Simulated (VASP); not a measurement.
# Settings for KCl: thermal conductivity by swapped velocities (Müller-Plathe)

KCl, Fm-3m (no. 225), 320 atoms in the cell. PBE, reverse non-equilibrium molecular dynamics; PAW potentials K_pv, Cl (PBE set). VASP 6.6.1.

Wanted: thermal conductivity within 25 %.

Ensemble: NVE with velocity swaps; Target temperature (K): 700; Forces from: machine-learned force field; Force field trained on: 24 atoms, 2x2x1 mesh.

The series start from Steps between swaps: 100; Steps: 60000; Atoms in the cell: 320. Each series keeps the choices made before it, and each single choice may use up half of a tolerance. Times cover all steps of a run.

## Steps between swaps

| Steps between swaps | Thermal conductivity (W/(m K)) |
|---|---|
| 20 | 1.344 |
| 50 | 1.43 |
| 100 | 1.111 |
| 200 (reference) | 0.9249 |

Chosen: 200; the next looser run is off by more than half of the tolerance, so convergence isn't shown beyond this value.

## Steps

| Steps | Thermal conductivity (W/(m K)) | Time (s) |
|---|---|---|
| 10000 | 3.521 | 239 |
| 30000 | 1.338 | 486 |
| 60000 (reference) | 0.9249 | 880 |
| 120000 | ran out of time | 1578 |

Chosen: 60000; the next looser run is off by more than half of the tolerance, so convergence isn't shown beyond this value.

The chosen settings are those of the reference run.

## The input

INCAR.step1:
```
SYSTEM = KCl
IBRION = 0
ISIF = 2
ISYM = 0
LANGEVIN_GAMMA = 10 10
MDALGO = 3
ML_LMLFF = .True.
ML_MODE = run
ML_OUTBLOCK = 10
NSW = 4000
POTIM = 2.0
RANDOM_SEED = 150002 0 0
TEBEG = 700
TEEND = 700
```

INCAR.step2:
```
SYSTEM = KCl
ANDERSEN_PROB = 0.0
FMP_ACTIVE = .TRUE. .TRUE.
FMP_DIRECTION = 3
FMP_PERIOD = 200
FMP_SNUMBER = 12
FMP_SWAPNUM = 1
IBRION = 0
ISIF = 2
ISYM = 0
MDALGO = 1
ML_LMLFF = .True.
ML_MODE = run
ML_OUTBLOCK = 200
NSW = 60000
POTIM = 2.0
RANDOM_SEED = 150002 0 0
TEBEG = 700
TEEND = 700
```

KPOINTS:
```
k-points
0
Gamma
  1 1 1
```

POSCAR.step1:
```
KCl
1.0
   12.5858800000      0.0000000000      0.0000000000
    0.0000000000     12.5858800000      0.0000000000
    0.0000000000      0.0000000000     62.9294000000
K Cl
160 160
Direct
    0.0000000000      0.0000000000      0.0000000000
    0.0000000000      0.0000000000      0.1000000000
    0.0000000000      0.0000000000      0.2000000000
    0.0000000000      0.0000000000      0.3000000000
    0.0000000000      0.0000000000      0.4000000000
    0.0000000000      0.0000000000      0.5000000000
    0.0000000000      0.0000000000      0.6000000000
    0.0000000000      0.0000000000      0.7000000000
    0.0000000000      0.0000000000      0.8000000000
    0.0000000000      0.0000000000      0.9000000000
    0.0000000000      0.5000000000      0.0000000000
    0.0000000000      0.5000000000      0.1000000000
    0.0000000000      0.5000000000      0.2000000000
    0.0000000000      0.5000000000      0.3000000000
    0.0000000000      0.5000000000      0.4000000000
    0.0000000000      0.5000000000      0.5000000000
    0.0000000000      0.5000000000      0.6000000000
    0.0000000000      0.5000000000      0.7000000000
    0.0000000000      0.5000000000      0.8000000000
    0.0000000000      0.5000000000      0.9000000000
    0.5000000000      0.0000000000      0.0000000000
    0.5000000000      0.0000000000      0.1000000000
    0.5000000000      0.0000000000      0.2000000000
    0.5000000000      0.0000000000      0.3000000000
    0.5000000000      0.0000000000      0.4000000000
    0.5000000000      0.0000000000      0.5000000000
    0.5000000000      0.0000000000      0.6000000000
    0.5000000000      0.0000000000      0.7000000000
    0.5000000000      0.0000000000      0.8000000000
    0.5000000000      0.0000000000      0.9000000000
    0.5000000000      0.5000000000      0.0000000000
    0.5000000000      0.5000000000      0.1000000000
    0.5000000000      0.5000000000      0.2000000000
    0.5000000000      0.5000000000      0.3000000000
    0.5000000000      0.5000000000      0.4000000000
    0.5000000000      0.5000000000      0.5000000000
    0.5000000000      0.5000000000      0.6000000000
    0.5000000000      0.5000000000      0.7000000000
    0.5000000000      0.5000000000      0.8000000000
    0.5000000000      0.5000000000      0.9000000000
    0.0000000000      0.2500000000      0.0500000000
    0.0000000000      0.2500000000      0.1500000000
    0.0000000000      0.2500000000      0.2500000000
    0.0000000000      0.2500000000      0.3500000000
    0.0000000000      0.2500000000      0.4500000000
    0.0000000000      0.2500000000      0.5500000000
    0.0000000000      0.2500000000      0.6500000000
    0.0000000000      0.2500000000      0.7500000000
    0.0000000000      0.2500000000      0.8500000000
    0.0000000000      0.2500000000      0.9500000000
    0.0000000000      0.7500000000      0.0500000000
    0.0000000000      0.7500000000      0.1500000000
    0.0000000000      0.7500000000      0.2500000000
    0.0000000000      0.7500000000      0.3500000000
    0.0000000000      0.7500000000      0.4500000000
    0.0000000000      0.7500000000      0.5500000000
    0.0000000000      0.7500000000      0.6500000000
    0.0000000000      0.7500000000      0.7500000000
    0.0000000000      0.7500000000      0.8500000000
    0.0000000000      0.7500000000      0.9500000000
    0.5000000000      0.2500000000      0.0500000000
    0.5000000000      0.2500000000      0.1500000000
    0.5000000000      0.2500000000      0.2500000000
    0.5000000000      0.2500000000      0.3500000000
    0.5000000000      0.2500000000      0.4500000000
    0.5000000000      0.2500000000      0.5500000000
    0.5000000000      0.2500000000      0.6500000000
    0.5000000000      0.2500000000      0.7500000000
    0.5000000000      0.2500000000      0.8500000000
[... 199 lines left out ...]
    0.5000000000      0.0000000000      0.8500000000
    0.5000000000      0.0000000000      0.9500000000
    0.5000000000      0.5000000000      0.0500000000
    0.5000000000      0.5000000000      0.1500000000
    0.5000000000      0.5000000000      0.2500000000
    0.5000000000      0.5000000000      0.3500000000
    0.5000000000      0.5000000000      0.4500000000
    0.5000000000      0.5000000000      0.5500000000
    0.5000000000      0.5000000000      0.6500000000
    0.5000000000      0.5000000000      0.7500000000
    0.5000000000      0.5000000000      0.8500000000
    0.5000000000      0.5000000000      0.9500000000
    0.0000000000      0.2500000000      0.0000000000
    0.0000000000      0.2500000000      0.1000000000
    0.0000000000      0.2500000000      0.2000000000
    0.0000000000      0.2500000000      0.3000000000
    0.0000000000      0.2500000000      0.4000000000
    0.0000000000      0.2500000000      0.5000000000
    0.0000000000      0.2500000000      0.6000000000
    0.0000000000      0.2500000000      0.7000000000
    0.0000000000      0.2500000000      0.8000000000
    0.0000000000      0.2500000000      0.9000000000
    0.0000000000      0.7500000000      0.0000000000
    0.0000000000      0.7500000000      0.1000000000
    0.0000000000      0.7500000000      0.2000000000
    0.0000000000      0.7500000000      0.3000000000
    0.0000000000      0.7500000000      0.4000000000
    0.0000000000      0.7500000000      0.5000000000
    0.0000000000      0.7500000000      0.6000000000
    0.0000000000      0.7500000000      0.7000000000
    0.0000000000      0.7500000000      0.8000000000
    0.0000000000      0.7500000000      0.9000000000
    0.5000000000      0.2500000000      0.0000000000
    0.5000000000      0.2500000000      0.1000000000
    0.5000000000      0.2500000000      0.2000000000
    0.5000000000      0.2500000000      0.3000000000
    0.5000000000      0.2500000000      0.4000000000
    0.5000000000      0.2500000000      0.5000000000
    0.5000000000      0.2500000000      0.6000000000
    0.5000000000      0.2500000000      0.7000000000
    0.5000000000      0.2500000000      0.8000000000
    0.5000000000      0.2500000000      0.9000000000
    0.5000000000      0.7500000000      0.0000000000
    0.5000000000      0.7500000000      0.1000000000
    0.5000000000      0.7500000000      0.2000000000
    0.5000000000      0.7500000000      0.3000000000
    0.5000000000      0.7500000000      0.4000000000
    0.5000000000      0.7500000000      0.5000000000
    0.5000000000      0.7500000000      0.6000000000
    0.5000000000      0.7500000000      0.7000000000
    0.5000000000      0.7500000000      0.8000000000
    0.5000000000      0.7500000000      0.9000000000
```

Commands (each step's output is kept before the next begins):
```
cat potpaw_PBE.64/K_pv/POTCAR potpaw_PBE.64/Cl/POTCAR > POTCAR
cp ../ML_FF ML_FF
cp INCAR.step1 INCAR
cp POSCAR.step1 POSCAR
mpirun -np 8 vasp_std > vasp.out
cp CONTCAR POSCAR
cp ../ML_FF ML_FF
cp INCAR.step2 INCAR
mpirun -np 8 vasp_std > vasp.out
```

Limits: the forces come from a machine-learned force field (ML_FF) trained on 24 atoms, 2x2x1 mesh in a run that isn't shown, not from a calculation at each step; phonons with free paths longer than the cell are missing, so the conductivity lies well below the bulk's, up to tenfold in good conductors, and single runs scatter by up to a third; cells of several lengths, 1/conductivity against 1/length, lead to the bulk value.

The chosen input took VASP 6.6.1 880 s on 8 cores (Intel Xeon Platinum 8259CL @ 2.50GHz (Skylake/Cascade Lake)), a shared host.

## An input that fails: thermostat left on during the swaps

It runs to its end, but against the unchanged starting input it is off by 1722 % in the thermal conductivity.

Changes against the starting input:
```
(step 2)
- MDALGO = 1
- ANDERSEN_PROB = 0.0
+ MDALGO = 3
+ LANGEVIN_GAMMA = 20 20
```
